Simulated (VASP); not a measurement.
# AlAs (F-43m): band edges, masses and strain, part 3 of 3

Wanted: where the band edges of AlAs lie, how heavy the carriers are and how strain moves the gap. The start is a cell from a database of measured crystal structures.

VASP 6.6.1, plane waves and PAW; the level of theory is named at each step.

So far, least gap on mesh and path (eV): step 3 (bands on a dense mesh) 1.32; step 8 (bands on the mesh of the strain series) 1.32; step 10 (bands of the strained cell, strain hydrostatic -0.5 %) 1.29; step 12 (bands of the strained cell, strain hydrostatic 0.5 %) 1.34; step 16 (bands of the strained cell, strain along x 0.5 %) 1.31.

## Step 18: Orbitals for bands with HSE06

This step: PBE; plane waves and PAW (Al, As) (VASP 6.6.1).

The hybrid starts from PBE orbitals, which saves many expensive cycles.

Input file INCAR:

```
SYSTEM = AlAs
PREC = Accurate
ENCUT = 400
EDIFF = 1E-05
NELM = 100
ISMEAR = 0
SIGMA = 0.02
LREAL = .FALSE.
ALGO = Normal
GGA = PE
NBANDS = 10
LORBIT = 11
LWAVE = .TRUE.
LCHARG = .FALSE.
KPAR = 4
```

Input file POSCAR:

```
AlAs
1.0
    0.0000000000      2.8304000000      2.8304000000
    2.8304000000      0.0000000000      2.8304000000
    2.8304000000      2.8304000000      0.0000000000
Al As
1 1
Direct
    0.0000000000      0.0000000000      0.0000000000
    0.2500000000      0.2500000000      0.2500000000
```

Input file KPOINTS:

```
Automatic mesh
0
Gamma
4 4 4
0 0 0
```

PAW data sets: Al and As (PBE family, release 64).

Command:

```bash
> mpirun -np 4 vasp_std
```

Run time: 2 s. Hardware: 4 MPI ranks of AMD EPYC 7R43, shared host; peak memory 0.46 GiB.

A gap read on the k-mesh alone can miss the band edges.

Numbers from this step:

```yaml
scf_cycles: 11
bands: 10
irreducible_k_points: 8
symmetry_operations: 24
free_energy_toten: -9.256 eV
fermi_energy: 4.022 eV
pressure: 3.076 GPa
gap_on_the_k_mesh: 1.410 eV
least_direct_gap_on_the_k_mesh: 2.054 eV
```

At this level the gap is 1.41 eV on the k-mesh of the self-consistent run, which can miss the band edges.

## Step 19: Bands with HSE06

This step: HSE06; plane waves and PAW (Al, As) (VASP 6.6.1).

A quarter of screened exact exchange corrects much of the semilocal gap error; its cost forces a coarser mesh.

Input file INCAR:

```
SYSTEM = AlAs
PREC = Accurate
ENCUT = 400
EDIFF = 1E-06
NELM = 100
ISMEAR = 0
SIGMA = 0.02
LREAL = .FALSE.
ALGO = Normal
LHFCALC = .TRUE.
AEXX = 0.25
GGA = PE
HFSCREEN = 0.2
LASPH = .TRUE.
NBANDS = 10
PRECFOCK = Fast
LORBIT = 11
LWAVE = .FALSE.
LCHARG = .FALSE.
KPAR = 4
ISIF = 2
```

POSCAR is that of step 18.

KPOINTS is that of step 18.

Input file KPOINTS_OPT:

```
Line mode
8
Line-mode
Reciprocal
  0.00000000   0.00000000   0.00000000 GAMMA
  0.50000000   0.00000000   0.50000000 X

  0.50000000   0.00000000   0.50000000 X
  0.50000000   0.25000000   0.75000000 W

  0.50000000   0.25000000   0.75000000 W
  0.37500000   0.37500000   0.75000000 K

  0.37500000   0.37500000   0.75000000 K
  0.00000000   0.00000000   0.00000000 GAMMA

  0.00000000   0.00000000   0.00000000 GAMMA
  0.50000000   0.50000000   0.50000000 L

  0.50000000   0.50000000   0.50000000 L
  0.62500000   0.25000000   0.62500000 U

  0.62500000   0.25000000   0.62500000 U
  0.50000000   0.25000000   0.75000000 W

  0.50000000   0.25000000   0.75000000 W
  0.50000000   0.50000000   0.50000000 L

  0.50000000   0.50000000   0.50000000 L
  0.37500000   0.37500000   0.75000000 K

  0.62500000   0.25000000   0.62500000 U
  0.50000000   0.00000000   0.50000000 X
```

The run starts from files that an earlier step left in the folder.

Command:

```bash
> mpirun -np 4 vasp_std
```

The job ended after 1.7 min (4 MPI ranks; peak memory 0.86 GiB).

The k-mesh is coarse for exact exchange; levels may shift by about 0.1 eV on a finer one.

Numbers from this step:

| Quantity | Value |
| --- | --- |
| SCF cycles | 10 |
| free energy (TOTEN) | -10.90 eV |
| Fermi energy | 3.541 eV |
| pressure | 0.9093 GPa |
| least gap on mesh and path | 2.117 eV |
| least direct gap on mesh and path | 2.986 eV |

Electronic bands along the path, in eV, zero at the valence-band top; v1 is the highest filled band, c1 the lowest empty one:

| point | v3 | v2 | v1 | c1 | c2 | c3 | c4 |
| --- | --- | --- | --- | --- | --- | --- | --- |
| Γ | 0.00 | 0.00 | 0.00 | 2.99 | 5.17 | 5.17 | 5.17 |
| 0.57 of the way | -3.98 | -1.69 | -1.69 | 3.05 | 4.26 | 8.50 | 8.50 |
| X | -5.97 | -2.38 | -2.38 | 2.12 | 3.03 | 11.68 | 11.68 |
| 0.57 of the way | -5.76 | -3.04 | -2.81 | 3.52 | 4.51 | 8.82 | 9.54 |
| W | -5.59 | -3.44 | -3.04 | 5.13 | 6.67 | 6.74 | 6.95 |
| 0.57 of the way | -5.65 | -3.62 | -2.38 | 3.69 | 5.95 | 8.01 | 8.68 |
| K | -5.68 | -3.70 | -1.97 | 2.97 | 5.87 | 9.33 | 9.54 |
| 0.57 of the way | -3.42 | -1.69 | -0.33 | 4.59 | 5.56 | 5.89 | 6.87 |
| Γ | 0.00 | 0.00 | 0.00 | 2.99 | 5.17 | 5.17 | 5.17 |
| 0.43 of the way | -3.04 | -0.42 | -0.42 | 3.59 | 5.78 | 5.78 | 6.90 |
| L | -6.12 | -0.90 | -0.90 | 2.96 | 5.57 | 5.57 | 8.73 |
| 0.43 of the way | -5.91 | -2.33 | -1.26 | 3.85 | 5.59 | 6.52 | 9.09 |
| U | -5.68 | -3.70 | -1.97 | 2.97 | 5.87 | 9.33 | 9.54 |
| 0.43 of the way | -5.65 | -3.62 | -2.38 | 3.69 | 5.95 | 8.01 | 8.68 |
| W | -5.59 | -3.44 | -3.04 | 5.13 | 6.67 | 6.74 | 6.95 |
| 0.57 of the way | -5.85 | -2.57 | -1.47 | 4.35 | 5.05 | 7.17 | 9.00 |
| L | -6.12 | -0.90 | -0.90 | 2.96 | 5.57 | 5.57 | 8.73 |
| 0.43 of the way | -5.91 | -2.33 | -1.26 | 3.85 | 5.59 | 6.52 | 9.09 |
| K | -5.68 | -3.70 | -1.97 | 2.97 | 5.87 | 9.33 | 9.54 |
| jump to U | -5.68 | -3.70 | -1.97 | 2.97 | 5.87 | 9.33 | 9.54 |
| 0.57 of the way | -5.91 | -2.82 | -2.30 | 2.43 | 3.58 | 10.99 | 11.06 |
| X | -5.97 | -2.38 | -2.38 | 2.12 | 3.03 | 11.68 | 11.68 |

Of the projections kept (Al, As), the largest for each band there; the rest of the weight can lie on other orbitals:

```
point       v3       v2       v1       c1       c2       c3       c4
    Γ  As 0.92  As 0.92  As 0.92  As 0.61  Al 0.71  Al 0.71  Al 0.71
    X  Al 0.55  As 0.77  As 0.77  As 0.57  Al 0.61  As 0.62  As 0.62
    W  Al 0.58  As 0.80  As 0.73  As 0.98  As 0.58  Al 0.57  Al 0.52
    K  Al 0.56  As 0.76  As 0.78  Al 0.50  As 0.64  As 0.63  As 0.52
    Γ  As 0.92  As 0.92  As 0.92  As 0.61  Al 0.71  Al 0.71  Al 0.71
    L  As 0.54  As 0.83  As 0.83  Al 0.56  Al 0.55  Al 0.55  As 0.87
```

At this level the gap is 2.12 eV.

## Step 20: Results

```yaml
gap_pbesol: 1.32 eV
gap_with_spin_orbit_coupling: 1.22 eV
gap_hse06_without_spin_orbit_coupling: 2.12 eV
electron_masses_over_the_table_s_valid_entries_with_spin_orbit_coupling: 0.23 to 0.82 electron masses
hole_masses_over_the_table_s_valid_entries_with_spin_orbit_coupling: 0.15 to 0.46 electron masses
mean_electronic_dielectric_constant: 9.52
```

In this F-43m structure the PBEsol gap is 1.32 eV and indirect; the smallest direct gap is 1.98 eV. Spin-orbit coupling changes the gap by -97 meV on the same mesh. HSE06, on a coarser mesh, gives 2.12 eV, 0.80 eV more. Along x and y spin-orbit coupling splits an edge linearly in k, so no single mass describes it there; the table's values are means over the split pair. For the other bands and directions, the masses of the two step lengths differ by up to 3 %, so those bands are near parabolic there; other directions were not tested. The strain series leaves spin-orbit coupling out, which changes how the degenerate or nearly degenerate top splits under uniaxial strain, so those slopes would differ with it. Stretching all axes by 0.5 % moves the gap by +26 meV. Where a small direct gap sets a mass, a semilocal functional that makes the gap too small makes the mass too light; phonons, excitons and temperature are left out.

[Lines on the potential files, build, host, timing and source positions are cut from VASP's logs without a mark.]

[Logs are printed without paths, hosts, clocks, repeated set-up lines and the standing remarks that a program may print on its own settings, such as how far it seeks lower states.]

[Hosts, paths, dates, database ids (printed as entryN), source tags and the programs' standing remarks are cut or masked in the printed files.]

[In band tables of VASP the shares of atoms and orbitals are scaled to a sum of 1 inside the atoms' spheres.]

[Gaps and slopes under strain along one axis are those of the sampled path and mesh points; where strain splits equal valleys, another of them can be the edge.]
